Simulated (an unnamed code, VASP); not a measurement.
# Ge (Germanium): VASP beside the unnamed code, part 2 of 5

Aim: how closely do two programs agree when they are given the same cell, functional and k mesh? The structure shown is the end of the unnamed-code relaxation below.

VASP 6.6.1 and the unnamed code.

So far: The structure; the unnamed code: relaxation, PBEsol.

## Step 3: VASP: single point, PBEsol, pair 1

Level of this step: PBEsol; plane waves and PAW (Ge_d) (VASP).

The same cell, functional, mesh and smearing now go to VASP, with its own data sets.

Lines of VASP's logs that name or quote its potential files are left out.

File INCAR:

```
SYSTEM = Ge
PREC = Accurate
ENCUT = 500
EDIFF = 1E-06
NELM = 120
ISMEAR = 0
SIGMA = 0.015
LREAL = .FALSE.
ALGO = Normal
GGA = PS
NBANDS = 20
LORBIT = 11
LWAVE = .FALSE.
LCHARG = .FALSE.
ISIF = 2
ISYM = 2
LASPH = .TRUE.
GGA_COMPAT = .FALSE.
KPAR = 2
```

File POSCAR:

```
Ge
1.0
    0.0000000000      2.7526390693      2.9015561824
    2.7526390693      0.0000000000      2.9015561824
    2.7526390693      2.7526390693      0.0000000000
Ge
2
Direct
    0.4999386023      0.4999386023      0.5000306585
    0.7499999193      0.7499999193      0.7499693415
```

File KPOINTS:

```
Points of the shifted mesh
1728
Reciprocal
 0.0416666667  0.0416666667  0.0416666667 1
 0.0416666667  0.0416666667  0.1250000000 1
 0.0416666667  0.0416666667  0.2083333333 1
 0.0416666667  0.0416666667  0.2916666667 1
 0.0416666667  0.0416666667  0.3750000000 1
 0.0416666667  0.0416666667  0.4583333333 1
 0.0416666667  0.0416666667  0.5416666667 1
 0.0416666667  0.0416666667  0.6250000000 1
 0.0416666667  0.0416666667  0.7083333333 1
 0.0416666667  0.0416666667  0.7916666667 1
 0.0416666667  0.0416666667  0.8750000000 1
 0.0416666667  0.0416666667  0.9583333333 1
 0.0416666667  0.1250000000  0.0416666667 1
 0.0416666667  0.1250000000  0.1250000000 1
 0.0416666667  0.1250000000  0.2083333333 1
 0.0416666667  0.1250000000  0.2916666667 1
 0.0416666667  0.1250000000  0.3750000000 1
 0.0416666667  0.1250000000  0.4583333333 1
 0.0416666667  0.1250000000  0.5416666667 1
 0.0416666667  0.1250000000  0.6250000000 1
 0.0416666667  0.1250000000  0.7083333333 1
 0.0416666667  0.1250000000  0.7916666667 1
 0.0416666667  0.1250000000  0.8750000000 1
 0.0416666667  0.1250000000  0.9583333333 1
 0.0416666667  0.2083333333  0.0416666667 1
 0.0416666667  0.2083333333  0.1250000000 1
 0.0416666667  0.2083333333  0.2083333333 1
 0.0416666667  0.2083333333  0.2916666667 1
 0.0416666667  0.2083333333  0.3750000000 1
 0.0416666667  0.2083333333  0.4583333333 1
 0.0416666667  0.2083333333  0.5416666667 1
 0.0416666667  0.2083333333  0.6250000000 1
 0.0416666667  0.2083333333  0.7083333333 1
 0.0416666667  0.2083333333  0.7916666667 1
 0.0416666667  0.2083333333  0.8750000000 1
 0.0416666667  0.2083333333  0.9583333333 1
 0.0416666667  0.2916666667  0.0416666667 1
 0.0416666667  0.2916666667  0.1250000000 1
 0.0416666667  0.2916666667  0.2083333333 1
 0.0416666667  0.2916666667  0.2916666667 1
 0.0416666667  0.2916666667  0.3750000000 1
 0.0416666667  0.2916666667  0.4583333333 1
 0.0416666667  0.2916666667  0.5416666667 1
 0.0416666667  0.2916666667  0.6250000000 1
 0.0416666667  0.2916666667  0.7083333333 1
 0.0416666667  0.2916666667  0.7916666667 1
 0.0416666667  0.2916666667  0.8750000000 1
 0.0416666667  0.2916666667  0.9583333333 1
 0.0416666667  0.3750000000  0.0416666667 1
 0.0416666667  0.3750000000  0.1250000000 1
 0.0416666667  0.3750000000  0.2083333333 1
 0.0416666667  0.3750000000  0.2916666667 1
 0.0416666667  0.3750000000  0.3750000000 1
 0.0416666667  0.3750000000  0.4583333333 1
 0.0416666667  0.3750000000  0.5416666667 1
 0.0416666667  0.3750000000  0.6250000000 1
 0.0416666667  0.3750000000  0.7083333333 1
 0.0416666667  0.3750000000  0.7916666667 1
 0.0416666667  0.3750000000  0.8750000000 1
 0.0416666667  0.3750000000  0.9583333333 1
 0.0416666667  0.4583333333  0.0416666667 1
 0.0416666667  0.4583333333  0.1250000000 1
 0.0416666667  0.4583333333  0.2083333333 1
 0.0416666667  0.4583333333  0.2916666667 1
 0.0416666667  0.4583333333  0.3750000000 1
 0.0416666667  0.4583333333  0.4583333333 1
 0.0416666667  0.4583333333  0.5416666667 1
 0.0416666667  0.4583333333  0.6250000000 1
 0.0416666667  0.4583333333  0.7083333333 1
 0.0416666667  0.4583333333  0.7916666667 1
 0.0416666667  0.4583333333  0.8750000000 1
 0.0416666667  0.4583333333  0.9583333333 1
 0.0416666667  0.5416666667  0.0416666667 1
 0.0416666667  0.5416666667  0.1250000000 1
 0.0416666667  0.5416666667  0.2083333333 1
 0.0416666667  0.5416666667  0.2916666667 1
 0.0416666667  0.5416666667  0.3750000000 1
 0.0416666667  0.5416666667  0.4583333333 1
 0.0416666667  0.5416666667  0.5416666667 1
 0.0416666667  0.5416666667  0.6250000000 1
 0.0416666667  0.5416666667  0.7083333333 1
 0.0416666667  0.5416666667  0.7916666667 1
 0.0416666667  0.5416666667  0.8750000000 1
 0.0416666667  0.5416666667  0.9583333333 1
 0.0416666667  0.6250000000  0.0416666667 1
 0.0416666667  0.6250000000  0.1250000000 1
 0.0416666667  0.6250000000  0.2083333333 1
 0.0416666667  0.6250000000  0.2916666667 1
 0.0416666667  0.6250000000  0.3750000000 1
 0.0416666667  0.6250000000  0.4583333333 1
 0.0416666667  0.6250000000  0.5416666667 1
 0.0416666667  0.6250000000  0.6250000000 1
 0.0416666667  0.6250000000  0.7083333333 1
 0.0416666667  0.6250000000  0.7916666667 1
 0.0416666667  0.6250000000  0.8750000000 1
 0.0416666667  0.6250000000  0.9583333333 1
 0.0416666667  0.7083333333  0.0416666667 1
 0.0416666667  0.7083333333  0.1250000000 1
 0.0416666667  0.7083333333  0.2083333333 1
 0.0416666667  0.7083333333  0.2916666667 1
 0.0416666667  0.7083333333  0.3750000000 1
 0.0416666667  0.7083333333  0.4583333333 1
 0.0416666667  0.7083333333  0.5416666667 1
 0.0416666667  0.7083333333  0.6250000000 1
 0.0416666667  0.7083333333  0.7083333333 1
 0.0416666667  0.7083333333  0.7916666667 1
 0.0416666667  0.7083333333  0.8750000000 1
 0.0416666667  0.7083333333  0.9583333333 1
 0.0416666667  0.7916666667  0.0416666667 1
 0.0416666667  0.7916666667  0.1250000000 1
 0.0416666667  0.7916666667  0.2083333333 1
 0.0416666667  0.7916666667  0.2916666667 1
[... 1390 lines left out ...]
 0.8750000000  0.4583333333  0.1250000000 1
 0.8750000000  0.4583333333  0.2083333333 1
 0.8750000000  0.4583333333  0.2916666667 1
 0.8750000000  0.4583333333  0.3750000000 1
 0.8750000000  0.4583333333  0.4583333333 1
 0.8750000000  0.4583333333  0.5416666667 1
 0.8750000000  0.4583333333  0.6250000000 1
 0.8750000000  0.4583333333  0.7083333333 1
 0.8750000000  0.4583333333  0.7916666667 1
 0.8750000000  0.4583333333  0.8750000000 1
 0.8750000000  0.4583333333  0.9583333333 1
 0.8750000000  0.5416666667  0.0416666667 1
 0.8750000000  0.5416666667  0.1250000000 1
 0.8750000000  0.5416666667  0.2083333333 1
 0.8750000000  0.5416666667  0.2916666667 1
 0.8750000000  0.5416666667  0.3750000000 1
 0.8750000000  0.5416666667  0.4583333333 1
 0.8750000000  0.5416666667  0.5416666667 1
 0.8750000000  0.5416666667  0.6250000000 1
 0.8750000000  0.5416666667  0.7083333333 1
 0.8750000000  0.5416666667  0.7916666667 1
 0.8750000000  0.5416666667  0.8750000000 1
 0.8750000000  0.5416666667  0.9583333333 1
 0.8750000000  0.6250000000  0.0416666667 1
 0.8750000000  0.6250000000  0.1250000000 1
 0.8750000000  0.6250000000  0.2083333333 1
 0.8750000000  0.6250000000  0.2916666667 1
 0.8750000000  0.6250000000  0.3750000000 1
 0.8750000000  0.6250000000  0.4583333333 1
 0.8750000000  0.6250000000  0.5416666667 1
 0.8750000000  0.6250000000  0.6250000000 1
 0.8750000000  0.6250000000  0.7083333333 1
 0.8750000000  0.6250000000  0.7916666667 1
 0.8750000000  0.6250000000  0.8750000000 1
 0.8750000000  0.6250000000  0.9583333333 1
 0.8750000000  0.7083333333  0.0416666667 1
 0.8750000000  0.7083333333  0.1250000000 1
 0.8750000000  0.7083333333  0.2083333333 1
 0.8750000000  0.7083333333  0.2916666667 1
 0.8750000000  0.7083333333  0.3750000000 1
 0.8750000000  0.7083333333  0.4583333333 1
 0.8750000000  0.7083333333  0.5416666667 1
 0.8750000000  0.7083333333  0.6250000000 1
 0.8750000000  0.7083333333  0.7083333333 1
 0.8750000000  0.7083333333  0.7916666667 1
 0.8750000000  0.7083333333  0.8750000000 1
 0.8750000000  0.7083333333  0.9583333333 1
 0.8750000000  0.7916666667  0.0416666667 1
 0.8750000000  0.7916666667  0.1250000000 1
 0.8750000000  0.7916666667  0.2083333333 1
 0.8750000000  0.7916666667  0.2916666667 1
 0.8750000000  0.7916666667  0.3750000000 1
 0.8750000000  0.7916666667  0.4583333333 1
 0.8750000000  0.7916666667  0.5416666667 1
 0.8750000000  0.7916666667  0.6250000000 1
 0.8750000000  0.7916666667  0.7083333333 1
 0.8750000000  0.7916666667  0.7916666667 1
 0.8750000000  0.7916666667  0.8750000000 1
 0.8750000000  0.7916666667  0.9583333333 1
 0.8750000000  0.8750000000  0.0416666667 1
 0.8750000000  0.8750000000  0.1250000000 1
 0.8750000000  0.8750000000  0.2083333333 1
 0.8750000000  0.8750000000  0.2916666667 1
 0.8750000000  0.8750000000  0.3750000000 1
 0.8750000000  0.8750000000  0.4583333333 1
 0.8750000000  0.8750000000  0.5416666667 1
 0.8750000000  0.8750000000  0.6250000000 1
 0.8750000000  0.8750000000  0.7083333333 1
 0.8750000000  0.8750000000  0.7916666667 1
 0.8750000000  0.8750000000  0.8750000000 1
 0.8750000000  0.8750000000  0.9583333333 1
 0.8750000000  0.9583333333  0.0416666667 1
 0.8750000000  0.9583333333  0.1250000000 1
 0.8750000000  0.9583333333  0.2083333333 1
 0.8750000000  0.9583333333  0.2916666667 1
 0.8750000000  0.9583333333  0.3750000000 1
 0.8750000000  0.9583333333  0.4583333333 1
 0.8750000000  0.9583333333  0.5416666667 1
 0.8750000000  0.9583333333  0.6250000000 1
 0.8750000000  0.9583333333  0.7083333333 1
 0.8750000000  0.9583333333  0.7916666667 1
 0.8750000000  0.9583333333  0.8750000000 1
 0.8750000000  0.9583333333  0.9583333333 1
 0.9583333333  0.0416666667  0.0416666667 1
 0.9583333333  0.0416666667  0.1250000000 1
 0.9583333333  0.0416666667  0.2083333333 1
 0.9583333333  0.0416666667  0.2916666667 1
 0.9583333333  0.0416666667  0.3750000000 1
 0.9583333333  0.0416666667  0.4583333333 1
 0.9583333333  0.0416666667  0.5416666667 1
 0.9583333333  0.0416666667  0.6250000000 1
 0.9583333333  0.0416666667  0.7083333333 1
 0.9583333333  0.0416666667  0.7916666667 1
 0.9583333333  0.0416666667  0.8750000000 1
 0.9583333333  0.0416666667  0.9583333333 1
 0.9583333333  0.1250000000  0.0416666667 1
 0.9583333333  0.1250000000  0.1250000000 1
 0.9583333333  0.1250000000  0.2083333333 1
 0.9583333333  0.1250000000  0.2916666667 1
 0.9583333333  0.1250000000  0.3750000000 1
 0.9583333333  0.1250000000  0.4583333333 1
 0.9583333333  0.1250000000  0.5416666667 1
 0.9583333333  0.1250000000  0.6250000000 1
 0.9583333333  0.1250000000  0.7083333333 1
 0.9583333333  0.1250000000  0.7916666667 1
 0.9583333333  0.1250000000  0.8750000000 1
 0.9583333333  0.1250000000  0.9583333333 1
 0.9583333333  0.2083333333  0.0416666667 1
 0.9583333333  0.2083333333  0.1250000000 1
 0.9583333333  0.2083333333  0.2083333333 1
 0.9583333333  0.2083333333  0.2916666667 1
 0.9583333333  0.2083333333  0.3750000000 1
 0.9583333333  0.2083333333  0.4583333333 1
 0.9583333333  0.2083333333  0.5416666667 1
 0.9583333333  0.2083333333  0.6250000000 1
 0.9583333333  0.2083333333  0.7083333333 1
 0.9583333333  0.2083333333  0.7916666667 1
 0.9583333333  0.2083333333  0.8750000000 1
 0.9583333333  0.2083333333  0.9583333333 1
 0.9583333333  0.2916666667  0.0416666667 1
 0.9583333333  0.2916666667  0.1250000000 1
 0.9583333333  0.2916666667  0.2083333333 1
 0.9583333333  0.2916666667  0.2916666667 1
 0.9583333333  0.2916666667  0.3750000000 1
 0.9583333333  0.2916666667  0.4583333333 1
 0.9583333333  0.2916666667  0.5416666667 1
 0.9583333333  0.2916666667  0.6250000000 1
 0.9583333333  0.2916666667  0.7083333333 1
 0.9583333333  0.2916666667  0.7916666667 1
 0.9583333333  0.2916666667  0.8750000000 1
 0.9583333333  0.2916666667  0.9583333333 1
 0.9583333333  0.3750000000  0.0416666667 1
 0.9583333333  0.3750000000  0.1250000000 1
 0.9583333333  0.3750000000  0.2083333333 1
 0.9583333333  0.3750000000  0.2916666667 1
 0.9583333333  0.3750000000  0.3750000000 1
 0.9583333333  0.3750000000  0.4583333333 1
 0.9583333333  0.3750000000  0.5416666667 1
 0.9583333333  0.3750000000  0.6250000000 1
 0.9583333333  0.3750000000  0.7083333333 1
 0.9583333333  0.3750000000  0.7916666667 1
 0.9583333333  0.3750000000  0.8750000000 1
 0.9583333333  0.3750000000  0.9583333333 1
 0.9583333333  0.4583333333  0.0416666667 1
 0.9583333333  0.4583333333  0.1250000000 1
 0.9583333333  0.4583333333  0.2083333333 1
 0.9583333333  0.4583333333  0.2916666667 1
 0.9583333333  0.4583333333  0.3750000000 1
 0.9583333333  0.4583333333  0.4583333333 1
 0.9583333333  0.4583333333  0.5416666667 1
 0.9583333333  0.4583333333  0.6250000000 1
 0.9583333333  0.4583333333  0.7083333333 1
 0.9583333333  0.4583333333  0.7916666667 1
 0.9583333333  0.4583333333  0.8750000000 1
 0.9583333333  0.4583333333  0.9583333333 1
 0.9583333333  0.5416666667  0.0416666667 1
 0.9583333333  0.5416666667  0.1250000000 1
 0.9583333333  0.5416666667  0.2083333333 1
 0.9583333333  0.5416666667  0.2916666667 1
 0.9583333333  0.5416666667  0.3750000000 1
 0.9583333333  0.5416666667  0.4583333333 1
 0.9583333333  0.5416666667  0.5416666667 1
 0.9583333333  0.5416666667  0.6250000000 1
 0.9583333333  0.5416666667  0.7083333333 1
 0.9583333333  0.5416666667  0.7916666667 1
 0.9583333333  0.5416666667  0.8750000000 1
 0.9583333333  0.5416666667  0.9583333333 1
 0.9583333333  0.6250000000  0.0416666667 1
 0.9583333333  0.6250000000  0.1250000000 1
 0.9583333333  0.6250000000  0.2083333333 1
 0.9583333333  0.6250000000  0.2916666667 1
 0.9583333333  0.6250000000  0.3750000000 1
 0.9583333333  0.6250000000  0.4583333333 1
 0.9583333333  0.6250000000  0.5416666667 1
 0.9583333333  0.6250000000  0.6250000000 1
 0.9583333333  0.6250000000  0.7083333333 1
 0.9583333333  0.6250000000  0.7916666667 1
 0.9583333333  0.6250000000  0.8750000000 1
 0.9583333333  0.6250000000  0.9583333333 1
 0.9583333333  0.7083333333  0.0416666667 1
 0.9583333333  0.7083333333  0.1250000000 1
 0.9583333333  0.7083333333  0.2083333333 1
 0.9583333333  0.7083333333  0.2916666667 1
 0.9583333333  0.7083333333  0.3750000000 1
 0.9583333333  0.7083333333  0.4583333333 1
 0.9583333333  0.7083333333  0.5416666667 1
 0.9583333333  0.7083333333  0.6250000000 1
 0.9583333333  0.7083333333  0.7083333333 1
 0.9583333333  0.7083333333  0.7916666667 1
 0.9583333333  0.7083333333  0.8750000000 1
 0.9583333333  0.7083333333  0.9583333333 1
 0.9583333333  0.7916666667  0.0416666667 1
 0.9583333333  0.7916666667  0.1250000000 1
 0.9583333333  0.7916666667  0.2083333333 1
 0.9583333333  0.7916666667  0.2916666667 1
 0.9583333333  0.7916666667  0.3750000000 1
 0.9583333333  0.7916666667  0.4583333333 1
 0.9583333333  0.7916666667  0.5416666667 1
 0.9583333333  0.7916666667  0.6250000000 1
 0.9583333333  0.7916666667  0.7083333333 1
 0.9583333333  0.7916666667  0.7916666667 1
 0.9583333333  0.7916666667  0.8750000000 1
 0.9583333333  0.7916666667  0.9583333333 1
 0.9583333333  0.8750000000  0.0416666667 1
 0.9583333333  0.8750000000  0.1250000000 1
 0.9583333333  0.8750000000  0.2083333333 1
 0.9583333333  0.8750000000  0.2916666667 1
 0.9583333333  0.8750000000  0.3750000000 1
 0.9583333333  0.8750000000  0.4583333333 1
 0.9583333333  0.8750000000  0.5416666667 1
 0.9583333333  0.8750000000  0.6250000000 1
 0.9583333333  0.8750000000  0.7083333333 1
 0.9583333333  0.8750000000  0.7916666667 1
 0.9583333333  0.8750000000  0.8750000000 1
 0.9583333333  0.8750000000  0.9583333333 1
 0.9583333333  0.9583333333  0.0416666667 1
 0.9583333333  0.9583333333  0.1250000000 1
 0.9583333333  0.9583333333  0.2083333333 1
 0.9583333333  0.9583333333  0.2916666667 1
 0.9583333333  0.9583333333  0.3750000000 1
 0.9583333333  0.9583333333  0.4583333333 1
 0.9583333333  0.9583333333  0.5416666667 1
 0.9583333333  0.9583333333  0.6250000000 1
 0.9583333333  0.9583333333  0.7083333333 1
 0.9583333333  0.9583333333  0.7916666667 1
 0.9583333333  0.9583333333  0.8750000000 1
 0.9583333333  0.9583333333  0.9583333333 1
```

The projector-augmented-wave data sets are Ge_d (PBE family, release 64).

Command:

```bash
> mpirun -np 2 vasp_std
```

What it wrote:

```text
[banner, memory and clock lines left out]
running    2 mpi-ranks, on    1 nodes
 distrk:  each k-point on    1 cores,    2 groups
 distr:  one band on    1 cores,    1 groups

 POSCAR found type information on POSCAR Ge
 POSCAR found :  1 types and       2 ions
|                                                                             |
|               ----> ADVICE to this user running VASP <----                  |
|                                                                             |
|     You enforced a specific xc type in the INCAR file but a different       |
|     [... a line on the potential file left out ...]
|     I HOPE YOU KNOW WHAT YOU ARE DOING!                                     |
|                                                                             |

 LDA part: xc-table for (Slater+PW92), standard interpolation
 POSCAR, INCAR and KPOINTS ok, starting setup
 FFT: planning ... GRIDC
 FFT: planning ... GRID_SOFT
 FFT: planning ... GRID
 WAVECAR not read
 entering main loop
       N       E                     dE             d eps       ncg     rms          rms(c)
DAV:   1     0.181342846569E+03    0.18134E+03   -0.14594E+04 74240   0.378E+03
DAV:   2     0.152715878112E+02   -0.16607E+03   -0.16156E+03 69240   0.582E+02
DAV:   3    -0.922155545612E+01   -0.24493E+02   -0.24319E+02 78168   0.143E+02
DAV:   4    -0.999235612895E+01   -0.77080E+00   -0.77027E+00 77860   0.301E+01
DAV:   5    -0.100049009999E+02   -0.12545E-01   -0.12544E-01 77780   0.417E+00    0.338E+00
DAV:   6    -0.989243284045E+01    0.11247E+00   -0.39231E-02 89168   0.238E+00    0.192E+00
DAV:   7    -0.983909978536E+01    0.53333E-01   -0.66783E-02 72268   0.258E+00    0.157E-01
DAV:   8    -0.984015972218E+01   -0.10599E-02   -0.72467E-03 78956   0.121E+00    0.527E-02
DAV:   9    -0.984026378513E+01   -0.10406E-03   -0.22433E-04 77176   0.204E-01    0.960E-03
DAV:  10    -0.984027274937E+01   -0.89642E-05   -0.15620E-05 92652   0.379E-02    0.525E-03
DAV:  11    -0.984027388739E+01   -0.11380E-05   -0.34896E-06 78244   0.282E-02    0.129E-03
DAV:  12    -0.984027351396E+01    0.37343E-06   -0.55660E-07 43080   0.159E-02
   1 F= -.98402735E+01 E0= -.98402735E+01  d E =-.749567E-07
```

[end of part 2 of 5]

[Lines on the potential files, build, host, timing and source positions are cut from VASP's logs without a mark.]

[Logs are printed without paths, hosts, clocks, repeated set-up lines and the standing remarks that a program may print on its own settings, such as how far it seeks lower states.]

[Hosts, paths, dates, database ids (printed as entryN), source tags and the programs' standing remarks are cut or masked in the printed files.]

[VASP runs that did not converge can be left out without a line of their own.]
